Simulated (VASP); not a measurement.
# Lattice of InBi across functionals and dispersion corrections, part 2 of 4

How close do the usual functionals, with and without dispersion, come to the cell of InBi? LASPH is on for some levels and off for others; the table marks which. The start is a cell from a database of measured crystal structures.

VASP 6.6.1, plane waves and PAW; the level of theory is named at each step.

Still holding for the runs below: The k-mesh is coarse for a metal.

So far. Step 2 (Relaxation with LDA): It ends with a largest force of 0.010 eV/Å and a pressure of 0.00 GPa. The volume lies -5.3 % from that of the database's start, which holds the thermal and zero-point expansion of its experiment. LDA is known to overbind. The conventional cell has a = 4.876 and c = 4.760 Å.

**3. Relaxation with PBEsol**

This step: PBEsol; plane waves and PAW (In_d, Bi_d) (VASP 6.6.1).

PBEsol restores the gradient expansion of exchange and is tuned for the cells of solids.

Input file INCAR:

```
SYSTEM = InBi
PREC = Accurate
ENCUT = 520
EDIFF = 1E-06
NELM = 100
ISMEAR = -1
SIGMA = 0.05
LREAL = .FALSE.
ALGO = Normal
GGA = PS
NBANDS = 34
LORBIT = 11
LWAVE = .FALSE.
LCHARG = .FALSE.
KPAR = 4
IBRION = 2
NSW = 60
ISIF = 3
EDIFFG = -0.01
```

Input file POSCAR:

```
InBi
1.0
    5.0050000000      0.0000000000      0.0000000000
    0.0000000000      5.0050000000      0.0000000000
    0.0000000000      0.0000000000      4.7710000000
In Bi
2 2
Direct
    0.0000000000      0.0000000000      0.0000000000
    0.5000000000      0.5000000000      0.0000000000
    0.0000000000      0.5000000000      0.3930000000
    0.5000000000      0.0000000000      0.6070000000
```

Input file KPOINTS:

```
Automatic mesh
0
Gamma
5 5 5
0 0 0
```

The projector-augmented-wave data sets are In_d and Bi_d (PBE family, release 64).

Started as:

```
$ mpirun -np 4 vasp_std
```

What it wrote:

```text
[banner, memory and clock lines left out]
running    4 mpi-ranks, on    1 nodes
 distrk:  each k-point on    1 cores,    4 groups
 distr:  one band on    1 cores,    1 groups

 POSCAR found type information on POSCAR InBi
 POSCAR found :  2 types and       4 ions
 [... a notice as in an earlier step ...]

 LDA part: xc-table for (Slater+PW92), standard interpolation
 POSCAR, INCAR and KPOINTS ok, starting setup
 FFT: planning ... GRIDC
 FFT: planning ... GRID_SOFT
 FFT: planning ... GRID
 WAVECAR not read
 entering main loop
       N       E                     dE             d eps       ncg     rms          rms(c)
DAV:   1     0.600467846274E+03    0.60047E+03   -0.28618E+04  1224   0.213E+03
DAV:   2     0.512990542921E+02   -0.54917E+03   -0.54339E+03  1224   0.533E+02
DAV:   3    -0.117642300582E+02   -0.63063E+02   -0.62467E+02  1414   0.207E+02
DAV:   4    -0.146462440360E+02   -0.28820E+01   -0.28745E+01  1426   0.471E+01
DAV:   5    -0.147972238176E+02   -0.15098E+00   -0.15095E+00  2002   0.946E+00    0.321E+00
DAV:   6    -0.147167726905E+02    0.80451E-01   -0.16860E-01  1456   0.515E+00    0.165E+00
DAV:   7    -0.146996200129E+02    0.17153E-01   -0.66945E-02  1602   0.271E+00    0.366E-01
DAV:   8    -0.146989099433E+02    0.71007E-03   -0.72405E-03  1648   0.900E-01    0.114E-01
DAV:   9    -0.146989063986E+02    0.35446E-05   -0.43051E-04  1874   0.171E-01    0.344E-02
DAV:  10    -0.146989031822E+02    0.32164E-05   -0.31616E-05  1536   0.534E-02    0.901E-03
DAV:  11    -0.146989025351E+02    0.64717E-06   -0.25656E-06   994   0.122E-02
   1 F= -.14698903E+02 E0= -.14694706E+02  d E =-.146989E+02
 curvature:   0.00 expect dE= 0.000E+00 dE for cont linesearch  0.000E+00
 trial: gam= 0.00000 g(F)=  0.180E-02 g(S)=  0.325E-01 ort = 0.000E+00 (trialstep = 0.100E+01)
 search vector abs. value=  0.343E-01
 bond charge predicted
       N       E                     dE             d eps       ncg     rms          rms(c)
DAV:   1    -0.153527186917E+02   -0.65382E+00   -0.18442E+01  1518   0.532E+01    0.451E+00
DAV:   2    -0.148105266786E+02    0.54219E+00   -0.14152E+00  1446   0.161E+01    0.175E+00
DAV:   3    -0.147171745113E+02    0.93352E-01   -0.35309E-01  1666   0.753E+00    0.479E-01
DAV:   4    -0.147153434880E+02    0.18310E-02   -0.17409E-02  1460   0.109E+00    0.172E-01
DAV:   5    -0.147154214997E+02   -0.78012E-04   -0.19552E-03  1660   0.306E-01    0.101E-01
DAV:   6    -0.147155300647E+02   -0.10857E-03   -0.27358E-04  1530   0.140E-01    0.148E-02
DAV:   7    -0.147155323038E+02   -0.22391E-05   -0.22073E-05  1566   0.504E-02    0.843E-03
DAV:   8    -0.147155318341E+02    0.46969E-06   -0.14984E-06   744   0.126E-02
   2 F= -.14715532E+02 E0= -.14711673E+02  d E =-.166293E-01
[... from here on, the cycles between the ionic steps are left out ...]
   3 F= -.14715557E+02 E0= -.14711682E+02  d E =-.166543E-01
   4 F= -.14721662E+02 E0= -.14718004E+02  d E =-.610534E-02
   5 F= -.14724683E+02 E0= -.14721401E+02  d E =-.912654E-02
   6 F= -.14724792E+02 E0= -.14721450E+02  d E =-.923516E-02
   7 F= -.14725151E+02 E0= -.14721744E+02  d E =-.359192E-03
   8 F= -.14725864E+02 E0= -.14722270E+02  d E =-.107205E-02
   9 F= -.14725941E+02 E0= -.14722279E+02  d E =-.114907E-02
  10 F= -.14725950E+02 E0= -.14722270E+02  d E =-.891712E-05
 trial-energy change:   -0.000009  1 .order    0.000004   -0.000447    0.000456
 step:   0.9592(harm=  0.9183)  dis= 0.00179  next Energy=   -14.726058 (dE=-0.117E-03)
 bond charge predicted
       N       E                     dE             d eps       ncg     rms          rms(c)
DAV:   1    -0.147303841734E+02   -0.44348E-02   -0.16881E-01  1446   0.490E+00    0.369E-01
DAV:   2    -0.147267448413E+02    0.36393E-02   -0.10799E-02  1474   0.135E+00    0.146E-01
DAV:   3    -0.147260830220E+02    0.66182E-03   -0.29319E-03  1654   0.668E-01    0.330E-02
DAV:   4    -0.147260680394E+02    0.14983E-04   -0.12514E-04  1340   0.953E-02    0.133E-02
DAV:   5    -0.147260641997E+02    0.38397E-05   -0.13463E-05  1588   0.257E-02    0.787E-03
DAV:   6    -0.147260626372E+02    0.15626E-05   -0.21565E-06   958   0.107E-02    0.132E-03
DAV:   7    -0.147260623413E+02    0.29590E-06   -0.33610E-07   632   0.689E-03
  11 F= -.14726062E+02 E0= -.14722390E+02  d E =-.121309E-03
 curvature:  -0.77 expect dE=-0.140E-04 dE for cont linesearch -0.127E-06
 trial: gam= 0.18434 g(F)=  0.921E-05 g(S)=  0.893E-05 ort =-0.816E-05 (trialstep = 0.168E+01)
 search vector abs. value=  0.289E-04
 reached required accuracy - stopping structural energy minimisation
```

The job ended after 3.6 min (4 MPI ranks of AMD EPYC 7R43, shared host; peak memory 0.96 GiB).

Parts of OUTCAR (step 3):

```text
 Found     18 irreducible k-points:

   NELECT =      56.0000    total number of electrons

 E-fermi :   7.0616

 k-point     1 :       0.0000    0.0000    0.0000
  band No.  band energies     occupation
    ...
     23       2.7067      2.00000
     24       3.7685      2.00000
     25       3.7685      2.00000
     26       4.5399      2.00000
     27       4.9241      2.00000
     28       8.0346      0.00000
     29       8.4216      0.00000
     30       8.4216      0.00000
     31      10.3991      0.00000
     32      10.3991      0.00000
    ...

 k-point     2 :       0.2000    0.0000    0.0000
  band No.  band energies     occupation
    ...
     24       2.7880      2.00000
     25       4.0602      2.00000
     26       4.9993      2.00000
     27       6.4761      1.99998
     28       6.6584      1.99937
     29       7.6246      0.00003
     30       9.1774      0.00000
     31       9.3328      0.00000
     32      10.2444      0.00000
     33      10.6647      0.00000
    ...

  Total        0.0041929      0.0041929      0.0265531      0.0000000     -0.0000000      0.0000000
  in kB        0.0578883      0.0578883      0.3665996      0.0000000     -0.0000000      0.0000000
  external PRESSURE =       0.1607921 kB  Pullay stress =       0.0000000 kB

  energy-cutoff  :      520.00
  volume of cell :      116.05
      direct lattice vectors                 reciprocal lattice vectors
     4.916714467  0.000000000  0.000000000     0.203387853  0.000000000  0.000000000
     0.000000000  4.916714467 -0.000000000     0.000000000  0.203387853 -0.000000000
     0.000000000  0.000000000  4.800470287     0.000000000  0.000000000  0.208312924

 POSITION                                       TOTAL-FORCE (eV/Angst)
 -----------------------------------------------------------------------------------
      4.91671      0.00000      0.00000        -0.000000     -0.000000      0.000000
      2.45836      2.45836     -0.00000        -0.000000      0.000000      0.000000
      0.00000      2.45836      1.93507         0.000000      0.000000      0.009772
      2.45836      0.00000      2.86540        -0.000000     -0.000000     -0.009772
 -----------------------------------------------------------------------------------
    total drift:                               -0.000000      0.000000     -0.000000

  FREE ENERGIE OF THE ION-ELECTRON SYSTEM (eV)
  ---------------------------------------------------
  free  energy   TOTEN  =       -14.7260623413 eV

  energy  without entropy=      -14.7187182679  energy(sigma->0) =      -14.72239030

 total charge
# of ion       s       p       d       tot
------------------------------------------
    1        0.987   0.505   9.856  11.347
    2        0.987   0.505   9.856  11.347
    3        1.533   1.339   9.915  12.788
    4        1.533   1.339   9.915  12.788
--------------------------------------------------
tot          5.041   3.688  39.542  48.271

[... 9 parts as in an earlier step ...]

[... 5 further parts left out ...]
```

CONTCAR:

```
InBi
   1.00000000000000
     4.9167144665188207    0.0000000000000000    0.0000000000000000
     0.0000000000000000    4.9167144665188207   -0.0000000000000000
     0.0000000000000000    0.0000000000000000    4.8004702872220406
  In              Bi
     2     2
Direct
     1.0000000000000000    0.0000000000000000    0.0000000000000000
     0.5000000000000000    0.5000000000000000    0.0000000000000000
     0.0000000000000000    0.5000000000000000    0.4031003832822640
     0.5000000000000000    0.0000000000000000    0.5968996167177359
```

The PAW data sets were made with PBE, which is usual practice but a small mismatch for other functionals.

The steps of the relaxation:

| step | energy less that of the first step (eV) | largest force (eV/Å) | pressure (GPa) | volume (Å³) |
| --- | --- | --- | --- | --- |
| 1 | 0.0000 | 0.1366 | -1.12 | 119.51 |
| 2 | -0.0166 | 0.1881 | 0.37 | 115.94 |
| 3 | -0.0167 | 0.1872 | 0.31 | 116.08 |
| 4 | -0.0228 | 0.1244 | 0.17 | 116.23 |
| 5 | -0.0258 | 0.0251 | -0.03 | 116.47 |
| 6 | -0.0259 | 0.0413 | 0.00 | 116.43 |
| 7 | -0.0262 | 0.0341 | -0.02 | 116.42 |
| 8 | -0.0270 | 0.0140 | -0.08 | 116.38 |
| 9 | -0.0270 | 0.0061 | -0.11 | 116.37 |
| 10 | -0.0270 | 0.0106 | 0.13 | 115.75 |
| 11 | -0.0272 | 0.0098 | 0.02 | 116.05 |

| conventional cell, symmetrised | before | after | change |
| --- | --- | --- | --- |
| a (Å) | 5.005 | 4.917 | -1.8 % |
| b (Å) | 5.005 | 4.917 | -1.8 % |
| c (Å) | 4.771 | 4.800 | +0.6 % |
| volume (Å³/atom) | 29.88 | 29.01 | -2.9 % |

The atoms that moved most (Å, as changes of fractional coordinates times the final cell):

| atom | dx | dy | dz | length |
| --- | --- | --- | --- | --- |
| Bi4 | 0.000 | 0.000 | -0.048 | 0.048 |
| Bi3 | 0.000 | 0.000 | 0.048 | 0.048 |

The relaxed structure:

```cif
data_structure
_symmetry_space_group_name_H-M 'P 1'
_symmetry_Int_Tables_number 1
_cell_length_a 4.9167
_cell_length_b 4.9167
_cell_length_c 4.8005
_cell_angle_alpha 90.000
_cell_angle_beta 90.000
_cell_angle_gamma 90.000
_cell_volume 116.05
loop_
_atom_site_label
_atom_site_type_symbol
_atom_site_fract_x
_atom_site_fract_y
_atom_site_fract_z
_atom_site_occupancy
In1 In 0.00000 0.00000 0.00000 1
In2 In 0.50000 0.50000 0.00000 1
Bi3 Bi 0.00000 0.50000 0.40310 1
Bi4 Bi 0.50000 0.00000 0.59690 1
```

This step gave:

```
free energy (TOTEN)             : -14.73 eV
energy at zero smearing         : -14.72 eV
Fermi energy                    : 7.062 eV
pressure                        : 0.01608 GPa
SCF cycles over all ionic steps : 76
```

It ends at 29.01 Å³/atom, -2.9 % from the start, with 0.02 GPa left. The conventional cell has a = 4.917 and c = 4.800 Å.

**4. Relaxation with r2SCAN**

This step: r2SCAN; plane waves and PAW (In_d, Bi_d) (VASP 6.6.1).

r2SCAN adds the kinetic-energy density, costs more than a GGA and is run with LASPH.

INCAR: that of step 3 with these lines changed.

```diff
@@ -9,3 +9,4 @@
 ALGO = Normal
-GGA = PS
+METAGGA = R2SCAN
+LASPH = .TRUE.
 NBANDS = 34
```

POSCAR is that of step 3.

KPOINTS is that of step 3.

Started as:

```
$ mpirun -np 4 vasp_std
```

What it wrote:

```text
[banner, memory and clock lines left out]
running    4 mpi-ranks, on    1 nodes
[...]
[... a notice as in an earlier step ...]

 LDA part: xc-table for (None), standard interpolation
 POSCAR, INCAR and KPOINTS ok, starting setup
[...]
entering main loop
       N       E                     dE             d eps       ncg     rms          rms(c)
DAV:   1     0.460751932341E+03    0.46075E+03   -0.29323E+04  1224   0.219E+03
DAV:   2    -0.105207200707E+03   -0.56596E+03   -0.56000E+03  1224   0.546E+02
DAV:   3    -0.170809901450E+03   -0.65603E+02   -0.64983E+02  1412   0.214E+02
DAV:   4    -0.173918672503E+03   -0.31088E+01   -0.31002E+01  1498   0.492E+01
[...]
DAV:  13    -0.162253604554E+03   -0.74447E-05   -0.42116E-05  1492   0.699E-02    0.810E-02
DAV:  14    -0.162253601749E+03    0.28049E-05   -0.86112E-06  1454   0.317E-02    0.455E-02
DAV:  15    -0.162253602026E+03   -0.27639E-06   -0.10696E-06   738   0.674E-03
   1 F= -.16225360E+03 E0= -.16224980E+03  d E =-.162254E+03
[... from here on, the cycles between the ionic steps are left out ...]
   2 F= -.16226511E+03 E0= -.16226159E+03  d E =-.115121E-01
   3 F= -.16226775E+03 E0= -.16226440E+03  d E =-.141507E-01
   4 F= -.16227658E+03 E0= -.16227355E+03  d E =-.883058E-02
   5 F= -.16228431E+03 E0= -.16228089E+03  d E =-.165592E-01
   6 F= -.16228807E+03 E0= -.16228412E+03  d E =-.375872E-02
   7 F= -.16229162E+03 E0= -.16228707E+03  d E =-.730700E-02
   8 F= -.16229199E+03 E0= -.16228754E+03  d E =-.767871E-02
   9 F= -.16229344E+03 E0= -.16228918E+03  d E =-.144703E-02
  10 F= -.16229686E+03 E0= -.16229322E+03  d E =-.486604E-02
  11 F= -.16229607E+03 E0= -.16229267E+03  d E =-.408077E-02
  12 F= -.16229796E+03 E0= -.16229455E+03  d E =-.597342E-02
  13 F= -.16229797E+03 E0= -.16229457E+03  d E =-.597994E-02
  14 F= -.16229874E+03 E0= -.16229538E+03  d E =-.774282E-03
  15 F= -.16229935E+03 E0= -.16229603E+03  d E =-.137947E-02
  16 F= -.16229949E+03 E0= -.16229617E+03  d E =-.136197E-03
  17 F= -.16229961E+03 E0= -.16229629E+03  d E =-.255455E-03
  18 F= -.16229962E+03 E0= -.16229630E+03  d E =-.266829E-03
[...]
reached required accuracy - stopping structural energy minimisation
```

Elapsed: 28 min, on 4 MPI ranks; peak memory 1 GiB.

From OUTCAR (step 4):

```text
  Total       -0.0229488     -0.0229488      0.0010265      0.0000000     -0.0000000      0.0000000
  in kB       -0.2949142     -0.2949142      0.0131915      0.0000000     -0.0000000      0.0000000
  external PRESSURE =      -0.1922123 kB  Pullay stress =       0.0000000 kB

 POSITION                                       TOTAL-FORCE (eV/Angst)
 -----------------------------------------------------------------------------------
      0.00000      0.00000      0.00000         0.000000     -0.000000      0.000000
      2.45914      2.45914      0.00000        -0.000000      0.000000      0.000000
      0.00000      2.45914      1.88255        -0.000000     -0.000000     -0.008910
      2.45914      0.00000      3.27149         0.000000      0.000000      0.008910
 -----------------------------------------------------------------------------------
    total drift:                               -0.000000      0.000000      0.000000

  FREE ENERGIE OF THE ION-ELECTRON SYSTEM (eV)
  ---------------------------------------------------
  free  energy   TOTEN  =      -162.2996168155 eV

  energy  without entropy=     -162.2929879334  energy(sigma->0) =     -162.29630237

[... 2 parts as in an earlier step ...]

[... 2 further parts left out ...]
[key lines of the parts left out:]
E-fermi :   6.3354
```

Step by step:

| step | energy less that of the first step (eV) | largest force (eV/Å) | pressure (GPa) | volume (Å³) |
| --- | --- | --- | --- | --- |
| 1 | 0.0000 | 0.1340 | 0.58 | 119.51 |
| 2 | -0.0115 | 0.1770 | -0.07 | 121.39 |
| 3 | -0.0142 | 0.2047 | -0.51 | 122.66 |
| 4 | -0.0230 | 0.1762 | -0.26 | 122.35 |
| 5 | -0.0307 | 0.1216 | 0.29 | 121.67 |
| 6 | -0.0345 | 0.1125 | 0.03 | 122.64 |
| 7 | -0.0380 | 0.1118 | -0.41 | 124.40 |
| 8 | -0.0384 | 0.1103 | -0.58 | 125.12 |
| 9 | -0.0398 | 0.0965 | -0.55 | 125.22 |
| 10 | -0.0433 | 0.0442 | -0.43 | 125.50 |
| 11 | -0.0425 | 0.1057 | -0.11 | 126.04 |
| 12 | -0.0444 | 0.0120 | -0.28 | 125.72 |
| 13 | -0.0444 | 0.0206 | -0.28 | 125.75 |
| 14 | -0.0451 | 0.0196 | -0.17 | 125.35 |
| 15 | -0.0457 | 0.0207 | 0.07 | 124.54 |
| 16 | -0.0459 | 0.0111 | 0.07 | 124.58 |
| 17 | -0.0460 | 0.0155 | -0.02 | 124.70 |
| 18 | -0.0460 | 0.0089 | -0.02 | 124.67 |

| conventional cell, symmetrised | before | after | change |
| --- | --- | --- | --- |
| a (Å) | 5.005 | 4.918 | -1.7 % |
| b (Å) | 5.005 | 4.918 | -1.7 % |
| c (Å) | 4.771 | 5.154 | +8.0 % |
| volume (Å³/atom) | 29.88 | 31.17 | +4.3 % |

The atoms that moved most (Å, as changes of fractional coordinates times the final cell):

| atom | dx | dy | dz | length |
| --- | --- | --- | --- | --- |
| Bi4 | 0.000 | 0.000 | 0.143 | 0.143 |
| Bi3 | 0.000 | 0.000 | -0.143 | 0.143 |

Final coordinates:

```xyz
4
Lattice="4.9183 0.0000 0.0000 0.0000 4.9183 0.0000 0.0000 0.0000 5.1540" Properties=species:S:1:pos:R:3 pbc="T T T"
In    0.0000    0.0000    0.0000
In    2.4591    2.4591    0.0000
Bi    0.0000    2.4591    1.8826
Bi    2.4591    0.0000    3.2715
```

It ends at 31.17 Å³/atom, +4.3 % from the start, with -0.02 GPa left. The conventional cell has a = 4.918 and c = 5.154 Å.

(Part 2 of 4 ends here.)

[Lines on the potential files, build, host, timing and source positions are cut from VASP's logs without a mark.]

[Logs are printed without paths, hosts, clocks, repeated set-up lines and the standing remarks that a program may print on its own settings, such as how far it seeks lower states.]

[Hosts, paths, dates, database ids (printed as entryN), source tags and the programs' standing remarks are cut or masked in the printed files.]

[A measured line is paired with the nearest computed mode of its activity, which favours agreement.]

[In band tables of VASP the shares of atoms and orbitals are scaled to a sum of 1 inside the atoms' spheres.]
